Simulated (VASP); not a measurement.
# YCu (Pm-3m) in VASP: notebook

YCu is run at these levels: PBEsol; tasks: single point.

Program: VASP 6.6.1. These are calculated values, not measurements. Logs are shortened: lines on timing, memory, paths and dates and some standing lists are left out, and cuts for length are marked.

## 1. The cell of the first run

It takes space group Pm-3m (No. 221, cubic). The conventional cell has a = 3.397 Å, b = 3.397 Å, c = 3.397 Å, α = 90.00°, β = 90.00°, γ = 90.00°. Within 3.9 Å of Y (site symmetry m-3m) lie 8 Cu at 2.94 Å and 6 Y at 3.40 Å. Cu (site symmetry m-3m) has 8 Y at 2.94 Å and 6 Cu at 3.40 Å within 3.9 Å.

## 2. Single point, PBEsol

INCAR

```
ALGO     = Normal         # electronic algorithm
EDIFF    = 1E-6           # SCF threshold, eV
ENCUT    = 520            # plane-wave cutoff, eV
GGA      = PS             # functional
ISIF     = 2              # what is computed and relaxed
ISMEAR   = -1             # smearing method
LASPH    = T              # aspherical terms in the spheres
LCHARG   = F              # write CHGCAR
LREAL    = F              # projectors in reciprocal space
LWAVE    = F              # write WAVECAR
NBANDS   = 18             # bands
NELM     = 100            # most SCF steps
PREC     = Accurate       # precision mode
SIGMA    = 0.1            # smearing width, eV
```

KPOINTS

```
k-points
0
Gamma
  14 14 14
```

POSCAR

```
YCu
1.0
    3.3974459256      0.0000000000      0.0000000000
    0.0000000000      3.3974459256      0.0000000000
    0.0000000000      0.0000000000      3.3974459256
Y Cu
1 1
Direct
    0.0000000000      0.0000000000      0.0000000000
    0.5000000000      0.5000000000      0.5000000000
```

Potentials or basis: VASP PAW PBE potentials, release 64 (Y_sv, Cu).

Launch:

```
$ cat potpaw_PBE.64/Y_sv/POTCAR potpaw_PBE.64/Cu/POTCAR > POTCAR
$ mpirun -np 1 vasp_std > vasp.out
```

OUTCAR:

```text
EDIFF = 1E-6
   ENCUT = 520
   GGA = PS
   ISIF = 2
   ISMEAR = -1
   LASPH = T
   LREAL = F
   NELM = 100
   PREC = Accurate

 ion  position               nearest neighbor table
   1  0.000  0.000  0.000-   2 2.94   2 2.94   2 2.94   2 2.94   2 2.94   2 2.94   2 2.94   2 2.94

   2  0.500  0.500  0.500-   1 2.94   1 2.94   1 2.94   1 2.94   1 2.94   1 2.94   1 2.94   1 2.94

  LATTYP: Found a simple cubic cell.
 ALAT       =     3.3974459256

  Lattice vectors:

 A1 = (   3.3974459256,   0.0000000000,   0.0000000000)
 A2 = (   0.0000000000,   3.3974459256,   0.0000000000)
 A3 = (   0.0000000000,   0.0000000000,   3.3974459256)

Analysis of symmetry for initial positions (statically):
=====================================================================
 Subroutine PRICEL returns:
 Original cell was already a primitive cell.

 Routine SETGRP: Setting up the symmetry group for a
 simple cubic supercell.

 Subroutine GETGRP returns: Found 48 space group operations
 (whereof 48 operations were pure point group operations)
 out of a pool of 48 trial point group operations.

The static configuration has the point symmetry O_h .

Analysis of symmetry for dynamics (positions and initial velocities):
=====================================================================
 Subroutine PRICEL returns:
 Original cell was already a primitive cell.

 Routine SETGRP: Setting up the symmetry group for a
 simple cubic supercell.

 Subroutine GETGRP returns: Found 48 space group operations
 (whereof 48 operations were pure point group operations)
 out of a pool of 48 trial point group operations.

The dynamic configuration has the point symmetry O_h .

 Subroutine INISYM returns: Found 48 space group operations
 (whereof 48 operations are pure point group operations),
 and found     1 'primitive' translations

----------------------------------------------------------------------------------------

                                     Primitive cell

  volume of cell :      39.2155

  direct lattice vectors                    reciprocal lattice vectors
     3.397445926  0.000000000  0.000000000     0.294338754  0.000000000  0.000000000
     0.000000000  3.397445926  0.000000000     0.000000000  0.294338754  0.000000000
[... 80 lines left out ...]
   LNONCOLLINEAR =      F non collinear calculations
   LSORBIT =      F    spin-orbit coupling
   LASPH  =      T    aspherical Exc in radial PAW
   ENCUT  =  520.0 eV  38.22 Ry    6.18 a.u.   6.32  6.32  6.32*2*pi/ulx,y,z
   NELM   =    100;   NELMIN=  2; NELMDL= -5     # of ELM steps
   EDIFF  = 0.1E-05   stopping-criterion for ELM
   LREAL  =      F    real-space projection
   EDIFFG = 0.1E-04   stopping-criterion for IOM
   NSW    =      0    number of steps for IOM
   IBRION =     -1    ionic relax: 0-MD 1-quasi-New 2-CG
   NFREE  =      0    steps in history (QN), initial steepest desc. (CG)
   ISIF   =      2    stress and relaxation
   ISYM   =      2    0-nonsym 1-usesym 2-fastsym
   POTIM  = 0.5000    time-step for ionic-motion
   TEBEG  =    0.0;   TEEND  =   0.0 temperature during run
   PSTRESS=    0.0 pullay stress
   NELECT =      22.0000    total number of electrons
   NUPDOWN=      -1.0000    fix difference up-down
   EMIN   =  10.00;   EMAX   =-10.00  energy-range for DOS
   EFERMI =   0.00;   METHOD = LEGACY
   ISMEAR =    -1;   SIGMA  =   0.10  broadening in eV -4-tet -1-fermi 0-gaus
   EFERMI_NEDOS =   21; number of points for ismear=-14 and -15
   IALGO  =     38    algorithm
   IMIX   =      4    mixing-type and parameters
     AMIX     =   0.40;   BMIX     =  1.00
     AMIX_MAG =   1.60;   BMIX_MAG =  1.00
  volume/ion in A,a.u.               =      19.61       132.32
  Fermi-wavevector in a.u.,A,eV,Ry     =   1.350195  2.551499 24.803783  1.823027
  Thomas-Fermi vector in A             =   2.477720
   LORBIT       =      0    0 simple, 1 ext, 2 COOP (PROOUT), +10 PAW based schemes
   GGA     = PS    functional components
   LHFCALC =     F    Hartree Fock is set to
   AEXX    =    0.0000 exact exchange contribution
   IVDW    =     0    specifies the selected vdW correction
   LEPSILON=     F    determine dielectric tensor
   LRPA    =     F    only Hartree local field effects (RPA)
 non-spin polarized calculation
  energy-cutoff  :      520.00
  volume of cell :       39.22
 maximum number of plane-waves:      1078
 NGX is ok and might be reduce to    28
   NGX = 13   NGY = 13   NGZ = 13

 number of electron      21.9999993 magnetization

 Free energy of the ion-electron system (eV)
  ---------------------------------------------------
  ext. energy  EPLUGINS =         0.00000000
  ---------------------------------------------------
  free energy    TOTEN  =       -11.59113144 eV

  energy without entropy =      -11.54905146  energy(sigma->0) =      -11.57009145

 E-fermi :   5.0361     XC(G=0): -11.1005

 val. band max:        5.0352651423   @ k =   0.5000   0.5000   0.1429
 cond. band min:       5.0624140870   @ k =   0.4286   0.2857   0.2143
 fundamental gap:      0.0271489448
 Fermi energy:         5.0360794975

 k-point     1 :       0.0000    0.0000    0.0000
  band No.  band energies     occupation
      1     -37.4058      2.00000
      2     -17.2114      2.00000
      3     -17.2114      2.00000
      4     -17.2114      2.00000
      5      -1.6862      2.00000
      6       1.2027      2.00000
[... 481 lines left out ...]
      5       0.6215      2.00000
      6       1.5046      2.00000
[... 10 lines left out ...]
     17      13.4292      0.00000
     18      15.4514      0.00000

 [... further k-points ...]

------------------------ aborting loop because EDIFF is reached ----------------------------------------

  FORCE on cell =-STRESS in cart. coord.  units (eV):
  Direction    XX          YY          ZZ          XY          YZ          ZX
  --------------------------------------------------------------------------------------
  -------------------------------------------------------------------------------------
  Total        0.4800504      0.4800504      0.4800504      0.0000000      0.0000000      0.0000000
  in kB       19.6128081     19.6128081     19.6128081      0.0000000      0.0000000      0.0000000
  external PRESSURE =      19.6128081 kB  Pullay stress =       0.0000000 kB

 VOLUME and BASIS-vectors are now :
 -----------------------------------------------------------------------------
  energy-cutoff  :      520.00
  volume of cell :       39.22
      direct lattice vectors                 reciprocal lattice vectors
     3.397445926  0.000000000  0.000000000     0.294338754  0.000000000  0.000000000
     0.000000000  3.397445926  0.000000000     0.000000000  0.294338754  0.000000000
     0.000000000  0.000000000  3.397445926     0.000000000  0.000000000  0.294338754

 POSITION                                       TOTAL-FORCE (eV/Angst)
 -----------------------------------------------------------------------------------
      0.00000      0.00000      0.00000         0.000000      0.000000      0.000000
      1.69872      1.69872      1.69872         0.000000      0.000000      0.000000
 -----------------------------------------------------------------------------------
    total drift:                                0.000000      0.000000      0.000000

  FREE ENERGIE OF THE ION-ELECTRON SYSTEM (eV)
  ---------------------------------------------------
  free  energy   TOTEN  =       -11.5911314375 eV

  energy  without entropy=      -11.5490514629  energy(sigma->0) =      -11.57009145
```

Wall time 90 s (1 thread of Intel Xeon Platinum 8259CL at 2.50GHz (Skylake/Cascade Lake), shared host); peak memory 0.25 GiB.

Results:

- Free energy: -11.5911 eV
- Pressure: 2.0 GPa
- Band gap on the k mesh: zero (bands 11 and 12 overlap by 2.55 eV)

Levels at points of the mesh, in eV from the Fermi level:
```csv
k point,band 9,band 10,band 11,band 12,band 13,band 14
"(0.00, 0.00, 0.00)",-3.03,-3.03,0.45,0.45,5.04,5.04
"(0.50, 0.00, 0.00)",-3.08,-2.94,-2.10,0.29,1.81,1.81
"(0.50, 0.50, 0.00)",-2.72,-2.15,0.72,0.72,0.94,3.56
"(0.50, 0.50, 0.50)",-2.71,-1.83,-1.83,-1.83,1.75,6.60
```

Caveat: the PAW data sets were made with another functional, which shifts forces and pressure a little.

## 3. Single point, PBEsol

This run uses another cell than the first one, of 19.85 Å³/atom.

INCAR

```
PREC     = Accurate       # precision mode
ENCUT    = 520            # plane-wave cutoff, eV
EDIFF    = 1E-7           # SCF threshold, eV
ISMEAR   = -1             # smearing method
SIGMA    = 0.1            # smearing width, eV
LREAL    = F              # projectors in reciprocal space
LASPH    = T              # aspherical terms in the spheres
NELM     = 60             # most SCF steps
ALGO     = Normal         # electronic algorithm
ISIF     = 2              # what is computed and relaxed
LWAVE    = F              # write WAVECAR
LCHARG   = T              # write CHGCAR
GGA      = PS             # functional
LELF     = T              # ELF
LVHAR    = T            
NBANDS   = 18             # bands
```

KPOINTS

```
regular mesh
0
Gamma
  14 14 14
```

POSCAR

```
YCu
1.0
    3.4111704226      0.0000000000      0.0000000000
    0.0000000000      3.4111704226      0.0000000000
    0.0000000000      0.0000000000      3.4111704226
Y Cu
1 1
Direct
    0.0000000000      0.0000000000      0.0000000000
    0.5000000000      0.5000000000      0.5000000000
```

Potentials or basis: VASP PAW PBE potentials, release 64 (Y_sv, Cu).

Launch:

```
$ cat potpaw_PBE.64/Y_sv/POTCAR potpaw_PBE.64/Cu/POTCAR > POTCAR
$ mpirun -np 1 vasp_std > vasp.out
```

Wall time 1.7 min (1 thread of Intel Xeon Platinum 8259CL at 2.50GHz (Skylake/Cascade Lake), shared host); peak memory 0.25 GiB.

The run converged. Its results:

* Free energy: -11.5958 eV
* Pressure: 1.0 GPa
* Band gap on the k mesh: zero (bands 11 and 12 overlap by 2.49 eV)

Levels at points of the mesh, in eV from the Fermi level:
```
           k point  band 9  band 10  band 11  band 12  band 13  band 14
(0.00, 0.00, 0.00)   -3.00    -3.00     0.45     0.45     4.98     4.98
(0.50, 0.00, 0.00)   -3.05    -2.91    -2.10     0.30     1.80     1.80
(0.50, 0.50, 0.00)   -2.69    -2.13     0.70     0.70     0.93     3.52
(0.50, 0.50, 0.50)   -2.68    -1.79    -1.79    -1.79     1.71     6.51
```

Caveat: the PAW data sets were made with another functional, which shifts forces and pressure a little.

The gap in the log of VASP goes by the Fermi energy; the results here count the filled bands.